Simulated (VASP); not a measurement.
# Ca4Al6O13 (I-43m) in VASP: electric field gradients with r2SCAN

Aim: the electric field gradients of Ca4Al6O13 with r2SCAN.

Everything below comes from runs of VASP 6.6.1. Logs are shortened: lines on timing, memory, paths and dates and some standing lists are left out, and cuts for length are marked.

## (1) The cell of the first run

The structure is cubic, space group I-43m (No. 217). The conventional cell has a = 8.860 Å, b = 8.860 Å, c = 8.860 Å, α = 90.00°, β = 90.00°, γ = 90.00°. Within 3.2 Å of Ca (site symmetry 3m) lie 4 O at 2.46 to 2.50 Å. Within 2.3 Å of Al (site symmetry -4) lie 4 O at 1.77 Å. Within 3.3 Å of O (site symmetry -43m) lie 4 Ca at 2.50 Å. O (site symmetry m) has 2 Al at 1.77 Å within 2.3 Å.

## (2) Electric field gradients, r2SCAN

The input, POSCAR:

```
Ca4Al6O13
1.0
   -4.4300000000      4.4300000000      4.4300000000
    4.4300000000     -4.4300000000      4.4300000000
    4.4300000000      4.4300000000     -4.4300000000
Ca Al O
4 6 13
Direct
    0.3254007347      0.3254007347      0.3254007347
    0.6745992653      0.0000000000      0.0000000000
    0.0000000000      0.0000000000      0.6745992653
    0.0000000000      0.6745992653      0.0000000000
    0.5000000000      0.2500000000      0.7500000000
    0.7500000000      0.5000000000      0.2500000000
    0.5000000000      0.7500000000      0.2500000000
    0.2500000000      0.5000000000      0.7500000000
    0.2500000000      0.7500000000      0.5000000000
    0.7500000000      0.2500000000      0.5000000000
    0.0000000000      0.0000000000      0.0000000000
    0.4369376845      0.4369376845      0.7020535169
    0.5630623155      0.2651158324      0.0000000000
    0.7348841676      0.7348841676      0.2979464831
    0.2651158324      0.5630623155      0.0000000000
    0.7020535169      0.4369376845      0.4369376845
    0.0000000000      0.5630623155      0.2651158324
    0.2979464831      0.7348841676      0.7348841676
    0.0000000000      0.2651158324      0.5630623155
    0.5630623155      0.0000000000      0.2651158324
    0.4369376845      0.7020535169      0.4369376845
    0.2651158324      0.0000000000      0.5630623155
    0.7348841676      0.2979464831      0.7348841676
```

The input, INCAR.step1:

```
SYSTEM = Ca4Al6O13
PREC     = Accurate       ! precision mode
ENCUT    = 520            ! plane-wave cutoff, eV
ISMEAR   = -1             ! smearing method
SIGMA    = 0.02           ! smearing width, eV
LREAL    = Auto         
LASPH    = .TRUE.         ! aspherical terms in the spheres
NELM     = 100            ! most SCF steps
NBANDS   = 85             ! bands
GGA      = PE             ! functional
ALGO     = Normal         ! electronic algorithm
EDIFF    = 1E-4           ! SCF threshold, eV
LWAVE    = .TRUE.         ! write WAVECAR
LCHARG   = .FALSE.        ! write CHGCAR
```

The input, INCAR.step2:

```
SYSTEM = Ca4Al6O13
PREC     = Accurate       ! precision mode
ENCUT    = 520            ! plane-wave cutoff, eV
EDIFF    = 1E-8           ! SCF threshold, eV
ISMEAR   = -1             ! smearing method
SIGMA    = 0.02           ! smearing width, eV
LREAL    = Auto         
LASPH    = .TRUE.         ! aspherical terms in the spheres
NELM     = 100            ! most SCF steps
ALGO     = Normal         ! electronic algorithm
ISIF     = 2              ! what is computed and relaxed
LWAVE    = .FALSE.        ! write WAVECAR
LCHARG   = .FALSE.        ! write CHGCAR
METAGGA  = R2SCAN         ! meta-GGA
LMIXTAU  = .TRUE.       
LEFG     = .TRUE.       
NBANDS   = 85             ! bands
ISTART   = 1
```

The input, KPOINTS:

```
Automatic mesh
0
G
  4 4 4
  0 0 0
```

Potentials or basis: VASP PAW PBE potentials, release 64 (Ca_sv, Al, O).

Started as:

```console
> cat potpaw_PBE.64/Ca_sv/POTCAR potpaw_PBE.64/Al/POTCAR potpaw_PBE.64/O/POTCAR > POTCAR
> cp INCAR.step1 INCAR
> mpirun -np 1 vasp_std > vasp.out
> cp INCAR.step2 INCAR
> mpirun -np 1 vasp_std > vasp.out
```

OUTCAR:

```text
SYSTEM = Ca4Al6O13
   PREC = Accurate
   ENCUT = 520
   EDIFF = 1E-8
   ISMEAR = -1
   LREAL = Auto
   LASPH = .TRUE.
   NELM = 100
   ISIF = 2
   METAGGA = R2SCAN
   ISTART = 1

 ion  position               nearest neighbor table
   1  0.325  0.325  0.325-  12 2.46  16 2.46  21 2.46  11 2.50
   2  0.675  0.000  0.000-  13 2.46  18 2.46  20 2.46  11 2.50
   3  0.000  0.000  0.675-  14 2.46  19 2.46  22 2.46  11 2.50
   4  0.000  0.675  0.000-  15 2.46  17 2.46  23 2.46  11 2.50
   5  0.500  0.250  0.750-  23 1.77  13 1.77  22 1.77  12 1.77   8 3.13  10 3.13   6 3.13   9 3.13
[... 11 lines left out ...]
  11  0.000  0.000  0.000-   1 2.50   2 2.50   3 2.50   4 2.50
  12  0.437  0.437  0.702-   5 1.77   8 1.77   1 2.46
  13  0.563  0.265  0.000-   5 1.77   6 1.77   2 2.46
  14  0.735  0.735  0.298-   6 1.77   7 1.77   3 2.46
  15  0.265  0.563  0.000-   7 1.77   8 1.77   4 2.46
  16  0.702  0.437  0.437-   6 1.77  10 1.77   1 2.46
  17  0.000  0.563  0.265-   9 1.77   6 1.77   4 2.46
  18  0.298  0.735  0.735-   8 1.77   9 1.77   2 2.46
  19  0.000  0.265  0.563-  10 1.77   8 1.77   3 2.46
  20  0.563  0.000  0.265-  10 1.77   7 1.77   2 2.46
  21  0.437  0.702  0.437-   7 1.77   9 1.77   1 2.46
  22  0.265  0.000  0.563-   9 1.77   5 1.77   3 2.46
  23  0.735  0.298  0.735-   5 1.77  10 1.77   4 2.46

  LATTYP: Found a body centered cubic cell.
 ALAT       =     8.8600000000

  Lattice vectors:

 A1 = (  -4.4300000000,   4.4300000000,   4.4300000000)
 A2 = (   4.4300000000,  -4.4300000000,   4.4300000000)
 A3 = (   4.4300000000,   4.4300000000,  -4.4300000000)

Analysis of symmetry for initial positions (statically):
=====================================================================
 Subroutine PRICEL returns:
 Original cell was already a primitive cell.

 Routine SETGRP: Setting up the symmetry group for a
 body centered cubic supercell.

 Subroutine GETGRP returns: Found 24 space group operations
 (whereof 24 operations were pure point group operations)
 out of a pool of 48 trial point group operations.

The static configuration has the point symmetry T_d .

Analysis of symmetry for dynamics (positions and initial velocities):
=====================================================================
[... 856 lines left out ...]

  FORCE on cell =-STRESS in cart. coord.  units (eV):
  Direction    XX          YY          ZZ          XY          YZ          ZX
  --------------------------------------------------------------------------------------
  -------------------------------------------------------------------------------------
  Total      -12.5625092    -12.5625092    -12.5625092      0.0000000      0.0000000     -0.0000000
  in kB      -57.8783054    -57.8783054    -57.8783054      0.0000000      0.0000000     -0.0000000
  external PRESSURE =     -57.8783054 kB  Pullay stress =       0.0000000 kB

 VOLUME and BASIS-vectors are now :
 -----------------------------------------------------------------------------
  energy-cutoff  :      520.00
  volume of cell :      347.75
      direct lattice vectors                 reciprocal lattice vectors
    -4.430000000  4.430000000  4.430000000     0.000000000  0.112866817  0.112866817
     4.430000000 -4.430000000  4.430000000     0.112866817  0.000000000  0.112866817
     4.430000000  4.430000000 -4.430000000     0.112866817  0.112866817  0.000000000

 POSITION                                       TOTAL-FORCE (eV/Angst)
 -----------------------------------------------------------------------------------
      1.44153      1.44153      1.44153        -0.014293     -0.014293     -0.014293
     -2.98847      2.98847      2.98847        -0.014293      0.014293      0.014293
      2.98847      2.98847     -2.98847         0.014293      0.014293     -0.014293
      2.98847     -2.98847      2.98847         0.014293     -0.014293      0.014293
      2.21500      4.43000      0.00000         0.000000     -0.000000      0.000000
      0.00000      2.21500      4.43000         0.000000     -0.000000      0.000000
[... 15 lines left out ...]
      1.31990      3.66883     -1.31990        -0.095387      0.264905      0.095387
      1.31990      5.19117      1.31990        -0.095387     -0.264905     -0.095387
 -----------------------------------------------------------------------------------
    total drift:                                0.000070      0.000070      0.000070

  FREE ENERGIE OF THE ION-ELECTRON SYSTEM (eV)
  ---------------------------------------------------
  free  energy   TOTEN  =      -218.5421928629 eV

  energy  without entropy=     -218.5421928629  energy(sigma->0) =     -218.54219286

 Electric field gradients (V/A^2)
---------------------------------------------------------------------
 ion       V_xx      V_yy      V_zz      V_xy      V_xz      V_yz
---------------------------------------------------------------------
   1      -0.000    -0.000     0.000   -25.853   -25.853   -25.853
   2       0.000    -0.000    -0.000    25.855    25.855   -25.854
   3      -0.000    -0.000     0.000   -25.854    25.855    25.855
   4      -0.000     0.000    -0.000    25.855   -25.854    25.855
   5      15.912    -7.956    -7.956     0.000     0.000     0.000
   6      -7.956    15.912    -7.956     0.000     0.000     0.000
[... 15 lines left out ...]
  22       9.292   -18.586     9.294    -8.545     5.711     8.546
  23       9.293   -18.585     9.293     8.547    -5.709     8.547
---------------------------------------------------------------------

 Electric field gradients after diagonalization (V/A^2)
 (convention: |V_zz| > |V_xx| > |V_yy|)
----------------------------------------------------------------------
 ion       V_xx      V_yy      V_zz     asymmetry (V_yy - V_xx)/ V_zz
----------------------------------------------------------------------
   1      25.853    25.853   -51.706       0.000
   2      25.855    25.854   -51.709       0.000
   3      25.855    25.854   -51.709       0.000
   4      25.855    25.854   -51.709       0.000
   5      -7.956    -7.956    15.912       0.000
   6      -7.956    -7.956    15.912       0.000
[... 15 lines left out ...]
  22      15.004     8.897   -23.901       0.256
  23      15.001     8.899   -23.901       0.255
----------------------------------------------------------------------

           NMR quadrupolar parameters

 Cq : quadrupolar parameter    Cq=e*Q*V_zz/h
 eta: asymmetry parameters     (V_yy - V_xx)/ V_zz
 Q  : nuclear electric quadrupole moment in mb (millibarn)
----------------------------------------------------------------------
 ion       Cq(MHz)       eta       Q (mb)
----------------------------------------------------------------------
   1      -0.125       0.000       1.000
   2      -0.125       0.000       1.000
   3      -0.125       0.000       1.000
   4      -0.125       0.000       1.000
   5       0.038       0.000       1.000
   6       0.038       0.000       1.000
[... 15 lines left out ...]
  22      -0.058       0.256       1.000
  23      -0.058       0.255       1.000
----------------------------------------------------------------------
```

OUTCAR.step1:

```text
SYSTEM = Ca4Al6O13
   PREC = Accurate
   ENCUT = 520
   ISMEAR = -1
   LREAL = Auto
   LASPH = .TRUE.
   NELM = 100
[... 940 lines left out ...]
      0.00000      2.21500      4.43000        -0.000000      0.000000      0.000000
[... 15 lines left out ...]
      1.31990      3.66883     -1.31990        -0.012238      0.011564      0.012238
      1.31990      5.19117      1.31990        -0.012238     -0.011564     -0.012238
 -----------------------------------------------------------------------------------
    total drift:                                0.000015      0.000015      0.000014

  FREE ENERGIE OF THE ION-ELECTRON SYSTEM (eV)
  ---------------------------------------------------
  free  energy   TOTEN  =      -161.0980222537 eV

  energy  without entropy=     -161.0980222537  energy(sigma->0) =     -161.09802225
```

OSZICAR.step1:

```text
N       E                     dE             d eps       ncg     rms          rms(c)
DAV:   1     0.122436116488E+04    0.12244E+04   -0.67768E+04  1360   0.151E+03
DAV:   2    -0.729369421798E+02   -0.12973E+04   -0.12677E+04  1784   0.398E+02
DAV:   3    -0.183848321952E+03   -0.11091E+03   -0.11045E+03  1728   0.121E+02
DAV:   4    -0.187742841626E+03   -0.38945E+01   -0.38834E+01  2096   0.217E+01
DAV:   5    -0.188033937199E+03   -0.29110E+00   -0.29101E+00  2168   0.374E+00    0.309E+01
DAV:   6    -0.161080452030E+03    0.26953E+02   -0.14098E+02  1707   0.397E+01    0.119E+01
DAV:   7    -0.161203743441E+03   -0.12329E+00   -0.98659E+00  1896   0.104E+01    0.646E+00
DAV:   8    -0.161084069036E+03    0.11967E+00   -0.13501E+00  1808   0.397E+00    0.247E+00
DAV:   9    -0.161079578627E+03    0.44904E-02   -0.35709E-01  1872   0.181E+00    0.653E-01
DAV:  10    -0.161092589168E+03   -0.13011E-01   -0.11292E-01  1824   0.919E-01    0.401E-01
DAV:  11    -0.161097825977E+03   -0.52368E-02   -0.23410E-02  1680   0.507E-01    0.912E-02
DAV:  12    -0.161097954379E+03   -0.12840E-03   -0.23639E-03  1744   0.158E-01    0.350E-02
DAV:  13    -0.161098022254E+03   -0.67875E-04   -0.15928E-04  1184   0.511E-02
   1 F= -.16109802E+03 E0= -.16109802E+03  d E =-.312381E-12
```

Wall time 32 min (1 thread of Intel Xeon Platinum 8259CL at 2.50GHz (Skylake/Cascade Lake), shared host); peak memory 0.64 GiB.

What came out:

```yaml
Free_energy: -218.5422 eV
Pressure: -5.8 GPa
Largest_force: 0.297 eV/Å
Band_gap_on_the_k_mesh: 3.66 eV (least direct gap 3.68 eV)
Largest_electric_field_gradient_by_atom: Ca -51.7; Al +15.9; O +0.0, -23.9 (each value once) V/Å²
```

Forces on the atoms (eV/Å):
```
Ca  -0.014 -0.014 -0.014
Ca  -0.014  0.014  0.014
Ca   0.014  0.014 -0.014
Ca   0.014 -0.014  0.014
Al   0.000  0.000  0.000
Al   0.000  0.000  0.000
Al   0.000  0.000  0.000
Al   0.000  0.000  0.000
Al   0.000  0.000  0.000
Al   0.000  0.000  0.000
O    0.000  0.000  0.000
O    0.095  0.095 -0.265
O    0.095 -0.095  0.265
O   -0.095 -0.095 -0.265
O   -0.095  0.095  0.265
O   -0.265  0.095  0.095
O    0.265  0.095 -0.095
O   -0.265 -0.095 -0.095
O    0.265 -0.095  0.095
O    0.095  0.265 -0.095
O    0.095 -0.265  0.095
O   -0.095  0.265  0.095
O   -0.095 -0.265 -0.095
```

Electric field gradients, principal values (V/Å²):
```
 atom   least  middle  greatest (by size)
 1 Ca  25.853  25.853             -51.706
 2 Ca  25.854  25.855             -51.709
 3 Ca  25.854  25.855             -51.709
 4 Ca  25.854  25.855             -51.709
 5 Al  -7.956  -7.956              15.912
 6 Al  -7.956  -7.956              15.912
 7 Al  -7.956  -7.956              15.912
 8 Al  -7.956  -7.956              15.912
 9 Al  -7.956  -7.956              15.912
10 Al  -7.956  -7.956              15.912
 11 O  -0.003  -0.003               0.006
 12 O   8.898  15.004             -23.902
 13 O   8.897  15.004             -23.901
 14 O   8.899  15.001             -23.901
 15 O   8.897  15.004             -23.901
 16 O   8.898  15.004             -23.902
 17 O   8.897  15.004             -23.901
 18 O   8.899  15.001             -23.901
 19 O   8.897  15.004             -23.901
 20 O   8.897  15.004             -23.901
 21 O   8.898  15.004             -23.902
 22 O   8.897  15.004             -23.901
 23 O   8.899  15.001             -23.901
```

Caveat: the cell stands under tension; without QUAD_EFG the Cq values of the log hold for a quadrupole moment of 1 mb, not for the nuclei; the PAW data sets were made with another functional, which shifts forces and pressure a little. A k mesh can miss the band edges.
